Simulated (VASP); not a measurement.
# How PAW data sets and k-mesh change a VASP run on ZnAg

A convergence test on ZnAg: the PAW data sets and k-mesh. The atoms are off their equilibrium sites, so that forces can be compared too. The series runs use r2SCAN. The PAW data sets tried: minimal 64: Zn Ag; recommended 54: Zn Ag; semicore 64: Zn Ag_pv; gw 64: Zn_sv_GW Ag_sv_GW. The k-mesh tried: 2 2 2; 3 3 3; 4 4 4; 5 5 5; 6 6 6; 8 8 8; 10 10 10; 13 13 13. The atoms of the start are displaced at random from the sites of a Pm-3m cell.

Program: VASP 6.6.1. Level of theory: r2SCAN; plane waves and PAW (Zn, Ag), in the first sound run; inputs show where later runs differ. Results are calculated unless marked as measured.

### 1. The structure

It takes space group Cm (No. 8, monoclinic). That holds within 0.01 Å; VASP, at its tighter tolerance, finds 1 operation. Conventional cell: a = 4.463 Å, b = 4.463 Å, c = 3.156 Å, α = 90.00°, β = 90.00°, γ = 90.00°. Nearest to Zn lie 8 Ag at 2.65 to 2.81 Å. Nearest to Ag lie 8 Zn at 2.65 to 2.81 Å. Farther neighbours are not listed.

Structure file:

```xyz
2
Lattice="3.1560 0.0000 0.0000 0.0000 3.1560 0.0000 0.0000 0.0000 3.1560" Properties=species:S:1:pos:R:3 pbc="T T T"
Zn    1.5492    1.5829    1.6266
Ag    0.0324    0.0196   -0.0122
```

### 2. PAW data sets: minimal 64: Zn Ag

Data sets differ in which electrons are valence and how hard the partial waves are. r2SCAN adds the kinetic-energy density, costs more than a GGA and is run with LASPH.

INCAR reads:

```
SYSTEM = ZnAg
PREC = Accurate
ENCUT = 400
EDIFF = 1E-06
NELM = 100
ISMEAR = -1
SIGMA = 0.05
LREAL = .FALSE.
ALGO = Normal
METAGGA = R2SCAN
LASPH = .TRUE.
NBANDS = 17
LORBIT = 11
LWAVE = .FALSE.
LCHARG = .FALSE.
KPAR = 2
ISIF = 2
```

POSCAR reads:

```
ZnAg
1.0
    3.1560000000      0.0000000000      0.0000000000
    0.0000000000      3.1560000000      0.0000000000
    0.0000000000      0.0000000000      3.1560000000
Zn Ag
1 1
Direct
    0.4908640000      0.5015670000      0.5154050000
    0.0102620000      0.0062040000     -0.0038610000
```

KPOINTS reads:

```
Automatic mesh
0
Gamma
8 8 8
0 0 0
```

The projector-augmented-wave data sets are Zn and Ag (PBE family, release 64).

Started as:

```
> mpirun -np 2 vasp_std
```

The log of the run:

```text
[banner, memory and clock lines left out]
running    2 mpi-ranks, on    1 nodes
 distrk:  each k-point on    1 cores,    2 groups
 distr:  one band on    1 cores,    1 groups

 POSCAR found type information on POSCAR ZnAg
 POSCAR found :  2 types and       2 ions
|                                                                             |
|               ----> ADVICE to this user running VASP <----                  |
|                                                                             |
|     You enforced a specific xc type in the INCAR file but a different       |
|     [... a line on the potential file left out ...]
|     I HOPE YOU KNOW WHAT YOU ARE DOING!                                     |
|                                                                             |

 LDA part: xc-table for (None), standard interpolation
 POSCAR, INCAR and KPOINTS ok, starting setup
 FFT: planning ... GRIDC
 FFT: planning ... GRID_SOFT
 FFT: planning ... GRID
 WAVECAR not read
 entering main loop
       N       E                     dE             d eps       ncg     rms          rms(c)
DAV:   1     0.791346305009E+02    0.79135E+02   -0.10074E+04  9104   0.150E+03
DAV:   2    -0.318115973290E+02   -0.11095E+03   -0.10694E+03  9039   0.284E+02
DAV:   3    -0.354160879546E+02   -0.36045E+01   -0.35885E+01  9935   0.622E+01
DAV:   4    -0.354415476406E+02   -0.25460E-01   -0.25454E-01  9931   0.452E+00
DAV:   5    -0.354419001678E+02   -0.35253E-03   -0.35252E-03 10062   0.540E-01    0.724E+00
DAV:   6    -0.303494688726E+02    0.50924E+01   -0.64310E+00  9077   0.319E+01    0.593E+00
DAV:   7    -0.303085522331E+02    0.40917E-01   -0.24596E-01  9183   0.708E+00    0.331E+00
DAV:   8    -0.303230299663E+02   -0.14478E-01   -0.10297E-01  9668   0.382E+00    0.551E-01
DAV:   9    -0.303181824202E+02    0.48475E-02   -0.23116E-02  9327   0.211E+00    0.858E-02
DAV:  10    -0.303185858109E+02   -0.40339E-03   -0.93582E-04  9419   0.349E-01    0.573E-02
DAV:  11    -0.303188708585E+02   -0.28505E-03   -0.92066E-04  9806   0.407E-01    0.509E-02
DAV:  12    -0.303187606359E+02    0.11022E-03   -0.12748E-04 10157   0.215E-01    0.197E-02
DAV:  13    -0.303187556927E+02    0.49432E-05   -0.13469E-05 10698   0.429E-02    0.688E-03
DAV:  14    -0.303187555161E+02    0.17666E-06   -0.30922E-07  4816   0.515E-03
   1 F= -.30318756E+02 E0= -.30317426E+02  d E =-.265952E-02
```

It took 49 s on 2 MPI ranks of Intel Xeon 6975P-C (Granite Rapids), shared host; peak memory 0.42 GiB.

The logs omit lines about the potential files and the build; timing stands in the text.

From OUTCAR (step 2):

```text
ion  position               nearest neighbor table
   1  0.491  0.502  0.515-   2 2.65   2 2.67   2 2.73   2 2.73   2 2.74   2 2.74   2 2.80   2 2.81

  LATTYP: Found a simple cubic cell.
 ALAT       =     3.1560000000

 Subroutine GETGRP returns: Found  1 space group operations
 (whereof  1 operations were pure point group operations)

The static configuration has the point symmetry C_1 .

 Found    260 irreducible k-points:

   k-points           NKPTS =    260   k-points in BZ     NKDIM =    260   number of bands    NBANDS=     17

   dimension x,y,z NGX =    24 NGY =   24 NGZ =   24
   dimension x,y,z NGXF=    48 NGYF=   48 NGZF=   48

   ENCUT  =  400.0 eV  29.40 Ry    5.42 a.u.   5.15  5.15  5.15*2*pi/ulx,y,z

   NELECT =      23.0000    total number of electrons

 k-points in reciprocal lattice and weights: Automatic mesh
   0.00000000  0.00000000  0.00000000       0.002
   0.12500000  0.00000000  0.00000000       0.004
   0.00000000  0.12500000  0.00000000       0.004
   0.00000000  0.00000000  0.12500000       0.004
   0.25000000  0.00000000  0.00000000       0.004
   0.00000000  0.25000000  0.00000000       0.004
   0.00000000  0.00000000  0.25000000       0.004
   0.37500000  0.00000000  0.00000000       0.004
   0.00000000  0.37500000  0.00000000       0.004
[...]
0.50000000  0.37500000  0.50000000       0.004
   0.50000000  0.50000000  0.50000000       0.002

 average (electrostatic) potential at core
       1 -39.0319       2 -78.6048

 E-fermi :   6.0530

 k-point     1 :       0.0000    0.0000    0.0000
  band No.  band energies     occupation
    ...
      7       0.5013      2.00000
      8       0.5075      2.00000
      9       1.6780      2.00000
     10       1.6782      2.00000
     11       1.6832      2.00000
     12      11.9450      0.00000
     13      11.9608      0.00000
     14      11.9639      0.00000
     15      17.2567      0.00000
     16      17.5747      0.00000
    ...

 k-point     2 :       0.1250    0.0000    0.0000
  band No.  band energies     occupation
    ...
      7       0.4730      2.00000
      8       0.5640      2.00000
      9       1.5488      2.00000
     10       1.5494      2.00000
     11       1.6634      2.00000
     12      10.0742      0.00000
     13      12.3863      0.00000
     14      12.4014      0.00000
     15      17.4583      0.00000
     16      17.5746      0.00000
    ...

 k-point     3 :       0.0000    0.1250    0.0000
  band No.  band energies     occupation
    ...
      7       0.4684      2.00000
      8       0.5678      2.00000
      9       1.5501      2.00000
     10       1.5517      2.00000
     11       1.6617      2.00000
     12      10.0645      0.00000
     13      12.4022      0.00000
     14      12.4025      0.00000
     15      17.4453      0.00000
     16      17.5614      0.00000
    ...

  Total       -0.2330522     -0.2347409     -0.2413830      0.0133536     -0.0132698     -0.0563869
  in kB      -11.8782602    -11.9643279    -12.3028644      0.6806095     -0.6763371     -2.8739414
  external PRESSURE =     -12.0484842 kB  Pullay stress =       0.0000000 kB

  energy-cutoff  :      400.00
  volume of cell :       31.43
      direct lattice vectors                 reciprocal lattice vectors
     3.156000000  0.000000000  0.000000000     0.316856781  0.000000000  0.000000000
     0.000000000  3.156000000  0.000000000     0.000000000  0.316856781  0.000000000
     0.000000000  0.000000000  3.156000000     0.000000000  0.000000000  0.316856781

 POSITION                                       TOTAL-FORCE (eV/Angst)
 -----------------------------------------------------------------------------------
      1.54917      1.58295      1.62662         0.215187      0.059264     -0.225887
      0.03239      0.01958      3.14381        -0.215187     -0.059264      0.225887
 -----------------------------------------------------------------------------------
    total drift:                               -0.004958      0.013160     -0.020130

  FREE ENERGIE OF THE ION-ELECTRON SYSTEM (eV)
  ---------------------------------------------------
  free  energy   TOTEN  =       -30.3187555161 eV

  energy  without entropy=      -30.3160959937  energy(sigma->0) =      -30.31742575

 total charge
# of ion       s       p       d       tot
------------------------------------------
    1        0.554   0.433   9.755  10.742
    2        0.466   0.377   9.123   9.966
--------------------------------------------------
tot          1.019   0.810  18.878  20.708

[... 3 further parts left out ...]
```

This run has no spin polarisation. Its electron count is odd, so without a moment it is a metal by construction. The k-mesh is coarse for a metal. The PAW data sets were made with PBE, which is usual practice but a small mismatch for other functionals.

Numbers from this step:

```yaml
scf_cycles: 14
electrons: 23
bands: 17
irreducible_k_points: 260
symmetry_operations: 1
free_energy_toten: -30.32 eV
energy_at_zero_smearing: -30.32 eV
fermi_energy: 6.053 eV
pressure: -1.205 GPa
metallic: yes
```

The series starts at -15.1587 eV an atom and -1.20 GPa, after 14 cycles in 49 s.

### 3. PAW data sets: recommended 54: Zn Ag

INCAR is that of step 2.

POSCAR is that of step 2.

KPOINTS is that of step 2.

PAW data sets: Zn and Ag (PBE family, release 54).

Started as:

```
> mpirun -np 2 vasp_std
```

The log of the run:

```text
[banner, memory and clock lines left out]
running    2 mpi-ranks, on    1 nodes
[...]
[... a notice as in an earlier step ...]

 LDA part: xc-table for (None), standard interpolation
 POSCAR, INCAR and KPOINTS ok, starting setup
[...]
entering main loop
       N       E                     dE             d eps       ncg     rms          rms(c)
[... 14 cycles as in an earlier step ...]
   1 F= -.30318756E+02 E0= -.30317426E+02  d E =-.265952E-02
```

It took 48 s on 2 MPI ranks; peak memory 0.43 GiB; 94 s of CPU time.

Parts of OUTCAR (step 3):

```text
[... 6 parts as in an earlier step ...]

[... 1 further part left out ...]
[key lines of the parts left out:]
E-fermi :   6.0530
```

With 23 valence electrons the pressure is -1.20 GPa, +0.00 GPa from the first of the series, after 14 cycles in 48 s.

### 4. PAW data sets: semicore 64: Zn Ag pv

This step: r2SCAN; plane waves and PAW (Zn, Ag_pv) (VASP 6.6.1).

INCAR: that of step 3 with these lines changed.

```diff
@@ -11,3 +11,3 @@
 LASPH = .TRUE.
-NBANDS = 17
+NBANDS = 20
 LORBIT = 11
```

POSCAR is that of step 3.

KPOINTS is that of step 3.

The projector-augmented-wave data sets are Zn and Ag_pv (PBE family, release 64).

Started as:

```
> mpirun -np 2 vasp_std
```

The log of the run:

```text
[... set-up lines as in an earlier step ...]
 entering main loop
       N       E                     dE             d eps       ncg     rms          rms(c)
DAV:   1     0.152175716554E+03    0.15218E+03   -0.15910E+04 13424   0.170E+03
DAV:   2    -0.315795799439E+02   -0.18376E+03   -0.17702E+03 10688   0.385E+02
DAV:   3    -0.379216987067E+02   -0.63421E+01   -0.62983E+01 11740   0.806E+01
DAV:   4    -0.379784654577E+02   -0.56767E-01   -0.56755E-01 11176   0.771E+00
[...]
DAV:  13    -0.302807228685E+02   -0.68290E-05   -0.20144E-05 11416   0.552E-02    0.635E-03
DAV:  14    -0.302807178847E+02    0.49838E-05   -0.46138E-07  6356   0.687E-03    0.138E-03
DAV:  15    -0.302807185828E+02   -0.69807E-06   -0.47183E-07  5908   0.130E-02
   1 F= -.30280719E+02 E0= -.30279472E+02  d E =-.249291E-02
```

The job ended after 59 s (2 MPI ranks; peak memory 0.44 GiB).

From OUTCAR (step 4):

```text
  Total       -0.3136923     -0.3157155     -0.3231286      0.0134700     -0.0132071     -0.0569177
  in kB      -15.9883455    -16.0914604    -16.4692971      0.6865421     -0.6731435     -2.9009969
  external PRESSURE =     -16.1830343 kB  Pullay stress =       0.0000000 kB

 POSITION                                       TOTAL-FORCE (eV/Angst)
 -----------------------------------------------------------------------------------
      1.54917      1.58295      1.62662         0.215855      0.059381     -0.226525
      0.03239      0.01958      3.14381        -0.215855     -0.059381      0.226525
 -----------------------------------------------------------------------------------
    total drift:                               -0.004903      0.013303     -0.020301

  FREE ENERGIE OF THE ION-ELECTRON SYSTEM (eV)
  ---------------------------------------------------
  free  energy   TOTEN  =       -30.2807185828 eV

  energy  without entropy=      -30.2782256679  energy(sigma->0) =      -30.27947213

[... 1 part as in an earlier step ...]

[... 2 further parts left out ...]
[key lines of the parts left out:]
E-fermi :   6.5243
```

With 29 valence electrons the pressure is -1.62 GPa, -0.41 GPa from the first of the series, after 15 cycles in 59 s.

### 5. PAW data sets: GW 64: Zn sv GW Ag sv GW

This step: r2SCAN; plane waves and PAW (Zn_sv_GW, Ag_sv_GW) (VASP 6.6.1).

INCAR: that of step 4 with these lines changed.

```diff
@@ -2,3 +2,3 @@
 PREC = Accurate
-ENCUT = 400
+ENCUT = 530
 EDIFF = 1E-06
@@ -11,3 +11,3 @@
 LASPH = .TRUE.
-NBANDS = 20
+NBANDS = 25
 LORBIT = 11
```

POSCAR is that of step 4.

KPOINTS is that of step 4.

Potentials, in the order of the species: Zn_sv_GW and Ag_sv_GW (PBE family, release 64).

Started as:

```
> mpirun -np 2 vasp_std
```

The log of the run:

```text
[... set-up lines as in an earlier step ...]
 entering main loop
       N       E                     dE             d eps       ncg     rms          rms(c)
DAV:   1     0.561929493679E+03    0.56193E+03   -0.25386E+04 20619   0.755E+03
DAV:   2     0.744276700172E+01   -0.55449E+03   -0.54072E+03 20536   0.166E+03
DAV:   3    -0.388035906291E+02   -0.46246E+02   -0.44971E+02 20939   0.488E+02
DAV:   4    -0.414525299762E+02   -0.26489E+01   -0.25620E+01 21670   0.128E+02
[...]
DAV:  14    -0.282161142917E+02    0.11756E-05   -0.53681E-06 14694   0.690E-02    0.363E-03
DAV:  15    -0.282161131526E+02    0.11390E-05   -0.90243E-07  9759   0.386E-02    0.496E-04
DAV:  16    -0.282161125660E+02    0.58663E-06   -0.37574E-07  8408   0.288E-02
   1 F= -.28216113E+02 E0= -.28214784E+02  d E =-.265702E-02
```

Elapsed: 1.7 min, on 2 MPI ranks; peak memory 0.78 GiB.

From OUTCAR (step 5):

```text
  Total       -0.8973478     -0.8172704     -0.8441769      0.0164488     -0.0111826     -0.0687108
  in kB      -45.7362349    -41.6548308    -43.0262080      0.8383667     -0.5699572     -3.5020697
  external PRESSURE =     -43.4724246 kB  Pullay stress =       0.0000000 kB

 POSITION                                       TOTAL-FORCE (eV/Angst)
 -----------------------------------------------------------------------------------
      1.54917      1.58295      1.62662         0.224096      0.037000     -0.182159
      0.03239      0.01958      3.14381        -0.224096     -0.037000      0.182159
 -----------------------------------------------------------------------------------
    total drift:                                0.028499     -0.030492      0.056545

  FREE ENERGIE OF THE ION-ELECTRON SYSTEM (eV)
  ---------------------------------------------------
  free  energy   TOTEN  =       -28.2161125660 eV

  energy  without entropy=      -28.2134555497  energy(sigma->0) =      -28.21478406

[... 3 further parts left out ...]
[key lines of the parts left out:]
E-fermi :   6.7887
```

With 39 valence electrons the pressure is -4.35 GPa, -3.14 GPa from the first of the series, after 16 cycles in 1.7 min.

### 6. The PAW data sets series as a table

This step: convergence of r2SCAN results with the datasets; plane waves and PAW (VASP 6.6.1).

No new run; the numbers come from the runs before.

Differences are taken from the run with minimal 64: Zn Ag. Results of the series, by row:

| setting | status | pressure (GPa) | largest force difference (meV/Å) | SCF cycles | wall time (s) |
| --- | --- | --- | --- | --- | --- |
| minimal 64: Zn Ag, 400 eV | converged | -1.205 | 0 | 14 | 49 |
| recommended 54: Zn Ag, 400 eV | converged | -1.205 | 0 | 14 | 48 |
| semicore 64: Zn Ag_pv, 400 eV | converged | -1.618 | 0.668 | 15 | 59 |
| gw 64: Zn_sv_GW Ag_sv_GW, 530 eV | converged | -4.347 | 43.73 | 16 | 103 |

### 7. K-mesh: 2 2 2

This step: r2SCAN; plane waves and PAW (Zn, Ag) (VASP 6.6.1).

The sum over the zone converges with the mesh, fast for insulators and slowly for metals.

INCAR reads:

```
SYSTEM = ZnAg
PREC = Accurate
ENCUT = 400
EDIFF = 1E-06
NELM = 100
ISMEAR = -1
SIGMA = 0.05
LREAL = .FALSE.
ALGO = Normal
METAGGA = R2SCAN
LASPH = .TRUE.
NBANDS = 17
LORBIT = 11
LWAVE = .FALSE.
LCHARG = .FALSE.
NCORE = 2
ISIF = 2
```

POSCAR is that of step 5.

KPOINTS reads:

```
Automatic mesh
0
Gamma
2 2 2
0 0 0
```

PAW data sets: Zn and Ag (PBE family, release 64).

Started as:

```
> mpirun -np 2 vasp_std
```

The log of the run:

```text
[banner, memory and clock lines left out]
running    2 mpi-ranks, on    1 nodes
 distrk:  each k-point on    2 cores,    1 groups
 distr:  one band on    2 cores,    1 groups

 POSCAR found type information on POSCAR ZnAg
 POSCAR found :  2 types and       2 ions
 [... a notice as in an earlier step ...]

 LDA part: xc-table for (None), standard interpolation
 POSCAR, INCAR and KPOINTS ok, starting setup
 FFT: planning ... GRIDC
 FFT: planning ... GRID_SOFT
 FFT: planning ... GRID
 WAVECAR not read
 entering main loop
       N       E                     dE             d eps       ncg     rms          rms(c)
DAV:   1     0.772771837675E+02    0.77277E+02   -0.96259E+03   272   0.146E+03
DAV:   2    -0.320550275360E+02   -0.10933E+03   -0.10566E+03   289   0.282E+02
DAV:   3    -0.352094591819E+02   -0.31544E+01   -0.31445E+01   287   0.592E+01
DAV:   4    -0.352296811514E+02   -0.20222E-01   -0.20219E-01   347   0.413E+00
DAV:   5    -0.352299544302E+02   -0.27328E-03   -0.27327E-03   305   0.483E-01    0.693E+00
DAV:   6    -0.300825718771E+02    0.51474E+01   -0.63212E+00   278   0.306E+01    0.515E+00
DAV:   7    -0.300677178688E+02    0.14854E-01   -0.17272E-01   310   0.567E+00    0.291E+00
DAV:   8    -0.300865906777E+02   -0.18873E-01   -0.74709E-02   275   0.319E+00    0.417E-01
DAV:   9    -0.300836134711E+02    0.29772E-02   -0.11309E-02   331   0.132E+00    0.895E-02
DAV:  10    -0.300840051810E+02   -0.39171E-03   -0.21247E-03   277   0.484E-01    0.607E-02
DAV:  11    -0.300839272845E+02    0.77896E-04   -0.21835E-04   294   0.190E-01    0.137E-02
DAV:  12    -0.300839068823E+02    0.20402E-04   -0.67518E-06   376   0.322E-02    0.474E-03
DAV:  13    -0.300838990311E+02    0.78512E-05   -0.80938E-07   214   0.812E-03    0.162E-03
DAV:  14    -0.300839008135E+02   -0.17824E-05   -0.63806E-08   141   0.351E-03    0.383E-04
DAV:  15    -0.300839011263E+02   -0.31277E-06   -0.11110E-08   139   0.215E-03
   1 F= -.30083901E+02 E0= -.30067009E+02  d E =-.337835E-01
```

Run time: 5.2 s. Hardware: 2 MPI ranks; peak memory 0.24 GiB; 9.5 s of CPU time.

OUTCAR, selected parts (step 7):

```text
   k-points           NKPTS =      8   k-points in BZ     NKDIM =      8   number of bands    NBANDS=     17

   NELECT =      23.0000    total number of electrons

 E-fermi :   4.6318

 k-point     1 :       0.0000    0.0000    0.0000
  band No.  band energies     occupation
    ...
      7       0.4144      2.00000
      8       0.4222      2.00000
      9       1.5762      2.00000
     10       1.5786      2.00000
     11       1.5829      2.00000
     12      11.9211      0.00000
     13      11.9380      0.00000
     14      11.9398      0.00000
     15      17.3009      0.00000
     16      17.5125      0.00000
    ...

  Total       -1.0072012     -1.0097072     -1.0156083      0.0090492     -0.0099365     -0.0393468
  in kB      -51.3352658    -51.4629929    -51.7637619      0.4612242     -0.5064437     -2.0054377
  external PRESSURE =     -51.5206736 kB  Pullay stress =       0.0000000 kB

 POSITION                                       TOTAL-FORCE (eV/Angst)
 -----------------------------------------------------------------------------------
      1.54917      1.58295      1.62662         0.238379      0.065969     -0.250677
      0.03239      0.01958      3.14381        -0.238379     -0.065969      0.250677
 -----------------------------------------------------------------------------------
    total drift:                               -0.006141      0.014737     -0.022798

  FREE ENERGIE OF THE ION-ELECTRON SYSTEM (eV)
  ---------------------------------------------------
  free  energy   TOTEN  =       -30.0839011263 eV

  energy  without entropy=      -30.0501176144  energy(sigma->0) =      -30.06700937

[... 6 parts as in an earlier step ...]

[... 10 further parts left out ...]
```

Numbers from this step:

```yaml
scf_cycles: 15
electrons: 23
bands: 17
irreducible_k_points: 8
free_energy_toten: -30.08 eV
energy_at_zero_smearing: -30.07 eV
fermi_energy: 4.632 eV
pressure: -5.152 GPa
```

The series starts at -15.0335 eV an atom and -5.15 GPa, after 15 cycles in 5.2 s.

(Part 1 of 2 ends here.)

[Lines on the potential files, build, host, timing and source positions are cut from VASP's logs without a mark.]

[Logs are printed without paths, hosts, clocks, repeated set-up lines and the standing remarks that a program may print on its own settings, such as how far it seeks lower states.]

[Hosts, paths, dates, database ids (printed as entryN), source tags and the programs' standing remarks are cut or masked in the printed files.]

[A measured line is paired with the nearest computed mode of its activity, which favours agreement.]

[In band tables of VASP the shares of atoms and orbitals are scaled to a sum of 1 inside the atoms' spheres.]
